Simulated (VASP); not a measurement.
# Zr2As (P4_2/mnm) in VASP: a series of runs, part 2 of 3

VASP 6.6.1. Earlier steps stand in the parts before.

### Step 3. Single point, r2SCAN

This run uses another cell than the first one, of 19.17 Å³/atom.

File POSCAR:

```
Zr2As
1.0
    5.7335304537      0.0000000000      0.0000000000
    0.0000000000      5.7335304537      0.0000000000
    0.0000000000      0.0000000000      3.4992534233
Zr As
4 2
Direct
    0.2954865864      0.2954865864      0.0000000000
    0.7045134136      0.7045134136      0.0000000000
    0.7954865864      0.2045134136      0.5000000000
    0.2045134136      0.7954865864      0.5000000000
    0.0000000000      0.0000000000      0.0000000000
    0.5000000000      0.5000000000      0.5000000000
```

File INCAR.step1:

```
SYSTEM = Zr2As
PREC = Accurate ; ENCUT = 520
ISMEAR = 0 ; SIGMA = 0.1
LREAL = .FALSE. ; LASPH = .TRUE.
NELM = 80 ; NBANDS = 38
GGA = PE ; ALGO = Normal
EDIFF = 1E-4 ; LWAVE = .TRUE.
LCHARG = .FALSE.
```

File INCAR.step2:

```
SYSTEM = Zr2As
PREC = Accurate ; ENCUT = 520
EDIFF = 1E-6 ; ISMEAR = 0
SIGMA = 0.1 ; LREAL = .FALSE.
LASPH = .TRUE. ; NELM = 80
ALGO = Normal ; ISIF = 2
LWAVE = .FALSE. ; LCHARG = .TRUE.
METAGGA = R2SCAN ; LMIXTAU = .TRUE.
LELF = .TRUE. ; LVHAR = .TRUE.
NBANDS = 38 ; ISTART = 1
```

File KPOINTS:

```
Automatic mesh
0
G
  4 4 6
  0 0 0
```

Potentials or basis: VASP PAW PBE potentials, release 64 (Zr_sv, As).

Launch:

```sh
cat potpaw_PBE.64/Zr_sv/POTCAR potpaw_PBE.64/As/POTCAR > POTCAR
cp INCAR.step1 INCAR
mpirun -np 1 vasp_std > vasp.out
cp INCAR.step2 INCAR
mpirun -np 1 vasp_std > vasp.out
```

OUTCAR:

```text
SYSTEM = Zr2As
   PREC = Accurate
   ENCUT = 520
   EDIFF = 1E-6
   ISMEAR = 0
   LREAL = .FALSE.
   LASPH = .TRUE.
   NELM = 80
   ISIF = 2
   METAGGA = R2SCAN
   ISTART = 1

 ion  position               nearest neighbor table
   1  0.295  0.295  0.000-   5 2.40   6 2.41   6 2.41   2 3.32   4 3.40   3 3.40   4 3.40   3 3.40
                             4 3.40   4 3.40   3 3.40   3 3.40
   2  0.705  0.705  0.000-   5 2.40   6 2.41   6 2.41   1 3.32   4 3.40   3 3.40   4 3.40   3 3.40
                             3 3.40   3 3.40   4 3.40   4 3.40
   3  0.795  0.205  0.500-   6 2.40   5 2.41   5 2.41   4 3.32   1 3.40   1 3.40   2 3.40   2 3.40
                             2 3.40   2 3.40   1 3.40   1 3.40
   4  0.205  0.795  0.500-   6 2.40   5 2.41   5 2.41   3 3.32   1 3.40   1 3.40   2 3.40   2 3.40
                             1 3.40   1 3.40   2 3.40   2 3.40
   5  0.000  0.000  0.000-   1 2.40   2 2.40   3 2.41   4 2.41   3 2.41   4 2.41
   6  0.500  0.500  0.500-   3 2.40   4 2.40   1 2.41   2 2.41   1 2.41   2 2.41

  LATTYP: Found a simple tetragonal cell.
 ALAT       =     5.7335304537
 C/A-ratio  =     0.6103139159

  Lattice vectors:

 A1 = (   5.7335304537,   0.0000000000,   0.0000000000)
 A2 = (   0.0000000000,   5.7335304537,   0.0000000000)
 A3 = (   0.0000000000,   0.0000000000,   3.4992534233)

Analysis of symmetry for initial positions (statically):
=====================================================================
 Subroutine PRICEL returns:
 Original cell was already a primitive cell.

 Routine SETGRP: Setting up the symmetry group for a
 simple tetragonal supercell.

 Subroutine GETGRP returns: Found 16 space group operations
 (whereof  8 operations were pure point group operations)
 out of a pool of 16 trial point group operations.

The static configuration has the point symmetry D_2h.
 The point group associated with its full space group is D_4h.

Analysis of symmetry for dynamics (positions and initial velocities):
=====================================================================
 Subroutine PRICEL returns:
 Original cell was already a primitive cell.

 Routine SETGRP: Setting up the symmetry group for a
 simple tetragonal supercell.

 Subroutine GETGRP returns: Found 16 space group operations
 (whereof  8 operations were pure point group operations)
 out of a pool of 16 trial point group operations.

The dynamic configuration has the point symmetry D_2h.
 The point group associated with its full space group is D_4h.

 Subroutine INISYM returns: Found 16 space group operations
 (whereof  8 operations are pure point group operations),
 and found     1 'primitive' translations

----------------------------------------------------------------------------------------

                                     Primitive cell

  volume of cell :     115.0323

  direct lattice vectors                    reciprocal lattice vectors
     5.733530454  0.000000000  0.000000000     0.174412608  0.000000000  0.000000000
     0.000000000  5.733530454  0.000000000     0.000000000  0.174412608  0.000000000
     0.000000000  0.000000000  3.499253423     0.000000000  0.000000000  0.285775244

  length of vectors
     5.733530454  5.733530454  3.499253423     0.174412608  0.174412608  0.285775244

  position of ions in fractional coordinates (direct lattice)
     0.295486586  0.295486586  0.000000000
[... 45 lines left out ...]
  0.500000  0.000000  0.000000      2.000000
  0.250000  0.250000  0.000000      4.000000
  0.500000  0.250000  0.000000      4.000000
  0.500000  0.500000  0.000000      1.000000
[... 16 lines left out ...]
  0.500000  0.250000  0.500000      4.000000
  0.500000  0.500000  0.500000      1.000000
   k-points           NKPTS =     24   k-points in BZ     NKDIM =     24   number of bands    NBANDS=     38
   number of dos      NEDOS =    301   number of ions     NIONS =      6
   total plane-waves  NPLWV =  64512
   dimension x,y,z NGX =    48 NGY =   48 NGZ =   28
   dimension x,y,z NGXF=    96 NGYF=   96 NGZF=   56
   ions per type =               4   2
   NGX,Y,Z   is equivalent  to a cutoff of  13.92, 13.92, 13.30 a.u.
   NGXF,Y,Z  is equivalent  to a cutoff of  27.84, 27.84, 26.61 a.u.
 SYSTEM =  Zr2As
   PREC   = accura    normal or accurate (medium, high low for compatibility)
   ISTART =      1    job   : 0-new  1-cont  2-samecut
   ICHARG =      0    charge: 1-file 2-atom 10-const
   ISPIN  =      1    spin polarized calculation?
   LNONCOLLINEAR =      F non collinear calculations
   LSORBIT =      F    spin-orbit coupling
   LASPH  =      T    aspherical Exc in radial PAW
   ENCUT  =  520.0 eV  38.22 Ry    6.18 a.u.  10.66 10.66  6.51*2*pi/ulx,y,z
   NELM   =     80;   NELMIN=  2; NELMDL=  0     # of ELM steps
   EDIFF  = 0.1E-05   stopping-criterion for ELM
   LREAL  =      F    real-space projection
   EDIFFG = 0.1E-04   stopping-criterion for IOM
   NSW    =      0    number of steps for IOM
   IBRION =     -1    ionic relax: 0-MD 1-quasi-New 2-CG
   NFREE  =      0    steps in history (QN), initial steepest desc. (CG)
   ISIF   =      2    stress and relaxation
   ISYM   =      2    0-nonsym 1-usesym 2-fastsym
   POTIM  = 0.5000    time-step for ionic-motion
   TEBEG  =    0.0;   TEEND  =   0.0 temperature during run
   PSTRESS=    0.0 pullay stress
   NELECT =      58.0000    total number of electrons
   NUPDOWN=      -1.0000    fix difference up-down
   EMIN   =  10.00;   EMAX   =-10.00  energy-range for DOS
   EFERMI =   0.00;   METHOD = LEGACY
   ISMEAR =     0;   SIGMA  =   0.10  broadening in eV -4-tet -1-fermi 0-gaus
   EFERMI_NEDOS =   21; number of points for ismear=-14 and -15
   IALGO  =     38    algorithm
   IMIX   =      4    mixing-type and parameters
     AMIX     =   0.40;   BMIX     =  1.00
     AMIX_MAG =   1.60;   BMIX_MAG =  1.00
  volume/ion in A,a.u.               =      19.17       129.38
  Fermi-wavevector in a.u.,A,eV,Ry     =   1.303000  2.462312 23.100080  1.697808
  Thomas-Fermi vector in A             =   2.434031
   LORBIT       =      0    0 simple, 1 ext, 2 COOP (PROOUT), +10 PAW based schemes
   METAGGA = R2SCAN    functional components
   LHFCALC =     F    Hartree Fock is set to
   AEXX    =    0.0000 exact exchange contribution
   IVDW    =     0    specifies the selected vdW correction
   LEPSILON=     F    determine dielectric tensor
   LRPA    =     F    only Hartree local field effects (RPA)
 non-spin polarized calculation
 Gauss-broadening in eV      SIGMA  =   0.10
  energy-cutoff  :      520.00
  volume of cell :      115.03
 maximum number of plane-waves:      3141
 NGX is ok and might be reduce to    48
   NGX = 21   NGY = 21   NGZ = 13

 number of electron      58.0000002 magnetization

 Free energy of the ion-electron system (eV)
  ---------------------------------------------------
  ext. energy  EPLUGINS =         0.00000000
  ---------------------------------------------------
  free energy    TOTEN  =      -121.11290435 eV

  energy without entropy =     -121.10914359  energy(sigma->0) =     -121.11102397

 E-fermi :   9.4859     XC(G=0): -12.2166

 val. band max:        9.3524289249   @ k =   0.2500   0.2500   0.5000
 cond. band min:       9.5583378824   @ k =   0.0000   0.0000   0.0000
 fundamental gap:      0.2059089575
 Fermi energy:         9.4858718784

 k-point     1 :       0.0000    0.0000    0.0000
  band No.  band energies     occupation
      1     -40.8872      2.00000
      2     -40.8029      2.00000
      3     -40.8029      2.00000
      4     -40.7651      2.00000
      5     -19.1661      2.00000
      6     -18.5478      2.00000
[... 973 lines left out ...]
     37      13.5180      0.00000
     38      13.5180      0.00000

------------------------ aborting loop because EDIFF is reached ----------------------------------------

  FORCE on cell =-STRESS in cart. coord.  units (eV):
  Direction    XX          YY          ZZ          XY          YZ          ZX
  --------------------------------------------------------------------------------------
  -------------------------------------------------------------------------------------
  Total       27.4559020     27.4559020     30.5759864     -0.0000000      0.0000000      0.0000000
  in kB      382.4077230    382.4077230    425.8644770     -0.0000000      0.0000000      0.0000000
  external PRESSURE =     396.8933077 kB  Pullay stress =       0.0000000 kB

 VOLUME and BASIS-vectors are now :
 -----------------------------------------------------------------------------
  energy-cutoff  :      520.00
  volume of cell :      115.03
      direct lattice vectors                 reciprocal lattice vectors
     5.733530454  0.000000000  0.000000000     0.174412608  0.000000000  0.000000000
     0.000000000  5.733530454  0.000000000     0.000000000  0.174412608  0.000000000
     0.000000000  0.000000000  3.499253423     0.000000000  0.000000000  0.285775244

 POSITION                                       TOTAL-FORCE (eV/Angst)
 -----------------------------------------------------------------------------------
      1.69418      1.69418      0.00000        -0.519182     -0.519182     -0.000000
      4.03935      4.03935      0.00000         0.519182      0.519182      0.000000
      4.56095      1.17258      1.74963        -0.519182      0.519182      0.000000
      1.17258      4.56095      1.74963         0.519182     -0.519182      0.000000
      0.00000      0.00000      0.00000         0.000000      0.000000      0.000000
      2.86677      2.86677      1.74963         0.000000      0.000000      0.000000
 -----------------------------------------------------------------------------------
    total drift:                               -0.000000      0.000000     -0.000000

  FREE ENERGIE OF THE ION-ELECTRON SYSTEM (eV)
  ---------------------------------------------------
  free  energy   TOTEN  =      -121.1129043478 eV

  energy  without entropy=     -121.1091435851  energy(sigma->0) =     -121.11102397
```

It took 4.5 min on 1 thread of AMD EPYC 9R45 (Zen 5), shared host; peak memory 0.27 GiB.

What came out:

```yaml
Free_energy: -121.1129 eV
Pressure: 39.7 GPa
Largest_force: 0.734 eV/Å
Band_gap_on_the_k_mesh: zero (bands 29 and 30 overlap by 2.23 eV)
```

Forces in eV/Å, atoms in the order of the input:
```
Zr  -0.519 -0.519  0.000
Zr   0.519  0.519  0.000
Zr  -0.519  0.519  0.000
Zr   0.519 -0.519  0.000
As   0.000  0.000  0.000
As   0.000  0.000  0.000
```

Levels at points of the mesh, in eV from the Fermi level:
```tsv
k point	band 28	band 29	band 30	band 31	band 32	band 33
(0.00, 0.00, 0.00)	0.07	0.61	0.61	0.64	0.79	1.26
(0.50, 0.00, 0.00)	-0.94	1.33	1.33	1.35	1.35	1.77
(0.50, 0.50, 0.00)	-1.07	0.71	0.71	0.95	0.95	1.50
(0.00, 0.00, 0.50)	-1.29	-0.90	-0.90	2.33	2.33	2.58
(0.50, 0.00, 0.50)	-1.29	-0.51	-0.51	2.18	2.18	2.71
(0.50, 0.50, 0.50)	-0.87	-0.73	-0.73	1.00	1.00	2.72
```

Caveat: the cell stands under pressure; the PAW data sets were made with another functional, which shifts forces and pressure a little.

[end of part 2 of 3]

The gap in the log of VASP goes by the Fermi energy; the results here count the filled bands.